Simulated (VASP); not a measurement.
# Ba8F15 (a cell with a defect) in VASP: further runs, part 2 of 2

VASP 6.6.1. The steps go on from the part before.

### 3 Single point, HSE06, collinear spin, twin_end start

The input, POSCAR:

```
Ba8F15
1.0
    0.0000000000      6.2459912700      6.2459912700
    6.2459912700      0.0000000000      6.2459912700
    6.2459912700      6.2459912700      0.0000000000
Ba F
8 15
Direct
    0.0001991020      0.0001991020      0.0001991020
    0.0001991020      0.0001991020      0.4994026950
    0.0001991020      0.4994026950      0.0001991020
   -0.0047775810      0.5015925270      0.5015925270
    0.4994026950      0.0001991020      0.0001991020
    0.5015925270     -0.0047775810      0.5015925270
    0.5015925270      0.5015925270     -0.0047775810
    0.5015925270      0.5015925270      0.5015925270
    0.1250000000      0.1250000000      0.1250000000
    0.1267279030      0.1267279030      0.6232720970
    0.3753285590      0.3753285590      0.8746714410
    0.1267279030      0.6232720970      0.1267279030
    0.3753285590      0.8746714410      0.3753285590
    0.1267279030      0.6232720970      0.6232720970
    0.3753285590      0.8746714410      0.8746714410
    0.6232720970      0.1267279030      0.1267279030
    0.8746714410      0.3753285590      0.3753285590
    0.6232720970      0.1267279030      0.6232720970
    0.8746714410      0.3753285590      0.8746714410
    0.6232720970      0.6232720970      0.1267279030
    0.8746714410      0.8746714410      0.3753285590
    0.6250000000      0.6250000000      0.6250000000
    0.8750000000      0.8750000000      0.8750000000
```

The input, INCAR.step1:

```
PREC     = Accurate       # precision mode
ENCUT    = 520            # plane-wave cutoff, eV
EDIFF    = 1E-5           # SCF threshold, eV
ISMEAR   = -1             # smearing method
SIGMA    = 0.01           # smearing width, eV
LREAL    = Auto         
LASPH    = T              # aspherical terms in the spheres
NELM     = 150            # most SCF steps
ALGO     = Normal         # electronic algorithm
ISIF     = 2              # what is computed and relaxed
LWAVE    = T              # write WAVECAR
ISPIN    = 2              # spin polarisation
MAGMOM   = 0.01 0.01 0.01 0.02 0.01 0.02 0.02 0.02 0.01 0.01 0.01 0.01 0.01 0.01 0.01 0.01 0.01 0.01 0.01 0.01 0.01 0.02 0 # initial moments
LORBIT   = 11             # projections on sites
NUPDOWN  = 1.0            # fixed moment
NBANDS   = 114            # bands
GGA      = PE             # functional
LUSENCCL = F
```

The input, INCAR.step2:

```
PREC     = Accurate       # precision mode
ENCUT    = 520            # plane-wave cutoff, eV
EDIFF    = 1E-7           # SCF threshold, eV
ISMEAR   = -1             # smearing method
SIGMA    = 0.01           # smearing width, eV
LREAL    = Auto         
LASPH    = T              # aspherical terms in the spheres
NELM     = 150            # most SCF steps
ALGO     = Normal         # electronic algorithm
ISIF     = 2              # what is computed and relaxed
LWAVE    = F              # write WAVECAR
LCHARG   = T              # write CHGCAR
ISPIN    = 2              # spin polarisation
MAGMOM   = 0.01 0.01 0.01 0.02 0.01 0.02 0.02 0.02 0.01 0.01 0.01 0.01 0.01 0.01 0.01 0.01 0.01 0.01 0.01 0.01 0.01 0.02 0 # initial moments
LORBIT   = 11             # projections on sites
NUPDOWN  = 1.0            # fixed moment
GGA      = PE             # functional
LHFCALC  = T              # exact exchange
HFSCREEN = 0.2079         # screening, 1/A
PRECFOCK = Fast         
LELF     = T              # ELF
LVHAR    = T            
NBANDS   = 114            # bands
ISTART   = 1            
LUSENCCL = F
```

The input, KPOINTS:

```
regular mesh
0
Gamma
  1 1 1
```

Potentials or basis: VASP PAW PBE potentials, release 64 (Ba_sv, F).

The run is started by

```
$ cat potpaw_PBE.64/Ba_sv/POTCAR potpaw_PBE.64/F/POTCAR > POTCAR
$ cp INCAR.step1 INCAR
$ mpirun -np 1 vasp_gam > vasp.out
$ cp INCAR.step2 INCAR
$ mpirun -np 1 vasp_gam > vasp.out
```

OUTCAR:

```text
PREC = Accurate
   ENCUT = 520
   EDIFF = 1E-7
   ISMEAR = -1
   LREAL = Auto
   LASPH = T
   NELM = 150
   ISIF = 2
   ISPIN = 2
   LORBIT = 11
   NUPDOWN = 1.0
   GGA = PE
   LHFCALC = T
   HFSCREEN = 0.2079
   PRECFOCK = Fast
   ISTART = 1

 ion  position               nearest neighbor table
   1  0.000  0.000  0.000-   9 2.70  15 2.71  19 2.71  21 2.71  23 2.71  12 2.72  10 2.72  16 2.72
                             5 4.41   2 4.41   3 4.41   6 4.42   6 4.42   7 4.42   4 4.42   7 4.42
[... 507 lines left out ...]
      3.12051      0.00249      3.12051         0.000059     -0.000059      0.000059
      6.26589      9.34909      9.34909        -0.022737      0.022737      0.022737
      0.00249      3.12051      3.12051        -0.000059      0.000059      0.000059
      9.34909      6.26589      9.34909         0.022737     -0.022737      0.022737
[... 15 lines left out ...]
      7.80749      7.80749      7.80749         0.000000     -0.000000      0.000000
     10.93048     10.93048     10.93048         0.000000     -0.000000      0.000000
 -----------------------------------------------------------------------------------
    total drift:                                0.000017      0.000018      0.000018

  FREE ENERGIE OF THE ION-ELECTRON SYSTEM (eV)
  ---------------------------------------------------
  free  energy   TOTEN  =      -153.7013246407 eV

  energy  without entropy=     -153.7013246407  energy(sigma->0) =     -153.70132464

 total charge

# of ion       s       p       d       tot
------------------------------------------
    1        1.995   5.655   0.180   7.830
    2        1.995   5.655   0.180   7.830
    3        1.995   5.655   0.180   7.830
    4        2.003   5.644   0.199   7.845
    5        1.995   5.655   0.180   7.830
    6        2.003   5.644   0.199   7.845
[... 15 lines left out ...]
   22        1.748   4.388   0.000   6.137
   23        1.741   4.396   0.000   6.138
--------------------------------------------------
tot         42.117 111.125   1.516 154.758

 magnetization (x)

# of ion       s       p       d       tot
------------------------------------------
    1        0.002  -0.000  -0.000   0.001
    2        0.002  -0.000  -0.000   0.001
    3        0.002  -0.000  -0.000   0.001
    4        0.011   0.003   0.028   0.042
    5        0.002  -0.000  -0.000   0.001
    6        0.011   0.003   0.028   0.042
[... 15 lines left out ...]
   22        0.006  -0.005   0.000   0.001
   23        0.000  -0.000   0.000   0.000
--------------------------------------------------
tot          0.067   0.021   0.112   0.200
```

OUTCAR.step1:

```text
PREC = Accurate
   ENCUT = 520
   EDIFF = 1E-5
   ISMEAR = -1
   LREAL = Auto
   LASPH = T
   NELM = 150
[... 563 lines left out ...]
   22        1.741   4.351   0.000   6.091
   23        1.733   4.360   0.000   6.093
--------------------------------------------------
tot         42.029 110.546   1.745 154.319

 magnetization (x)

# of ion       s       p       d       tot
------------------------------------------
    1        0.002  -0.000  -0.000   0.002
    2        0.002  -0.000  -0.000   0.002
    3        0.002  -0.000  -0.000   0.002
    4        0.012   0.003   0.028   0.043
    5        0.002  -0.000  -0.000   0.002
    6        0.012   0.003   0.028   0.043
[... 15 lines left out ...]
   22        0.007  -0.005   0.000   0.002
   23        0.001  -0.000   0.000   0.000
--------------------------------------------------
tot          0.076   0.017   0.112   0.205
```

It took 7.4 min on 1 × NVIDIA H100 80GB with 1 thread of Intel Xeon Platinum 8481C at 2.70GHz (Sapphire Rapids), shared host; peak memory 1.6 GiB.

What came out:

- Free energy: -153.7013 eV
- Pressure: 0.2 GPa
- Largest force: 0.039 eV/Å
- Net moment: 1.00 μB per cell
- Site moments: Ba +0.00, +0.04; F +0.00 μB
- Valence electrons inside the program's atomic spheres: Ba 7.83, 7.84; F 6.14, 6.13

Forces on the atoms (eV/Å):
```
Ba   0.000  0.000  0.000
Ba   0.000  0.000  0.000
Ba   0.000  0.000  0.000
Ba  -0.023  0.023  0.023
Ba   0.000  0.000  0.000
Ba   0.023 -0.023  0.023
Ba   0.023  0.023 -0.023
Ba  -0.023 -0.023 -0.023
F    0.000  0.000  0.000
F    0.000  0.000 -0.031
F    0.000  0.000 -0.012
F    0.000 -0.031  0.000
F    0.000 -0.012  0.000
F    0.031  0.000  0.000
F    0.012  0.000  0.000
F   -0.031  0.000  0.000
F   -0.012  0.000  0.000
F    0.000  0.031  0.000
F    0.000  0.012  0.000
F    0.000  0.000  0.031
F    0.000  0.000  0.012
F    0.000  0.000  0.000
F    0.000  0.000  0.000
```

Caveat: the PAW data sets were made with another functional, which shifts forces and pressure a little; the total moment is fixed, so each spin has its own Fermi level. The run has no spin-orbit coupling, so splittings on Ba are missing.
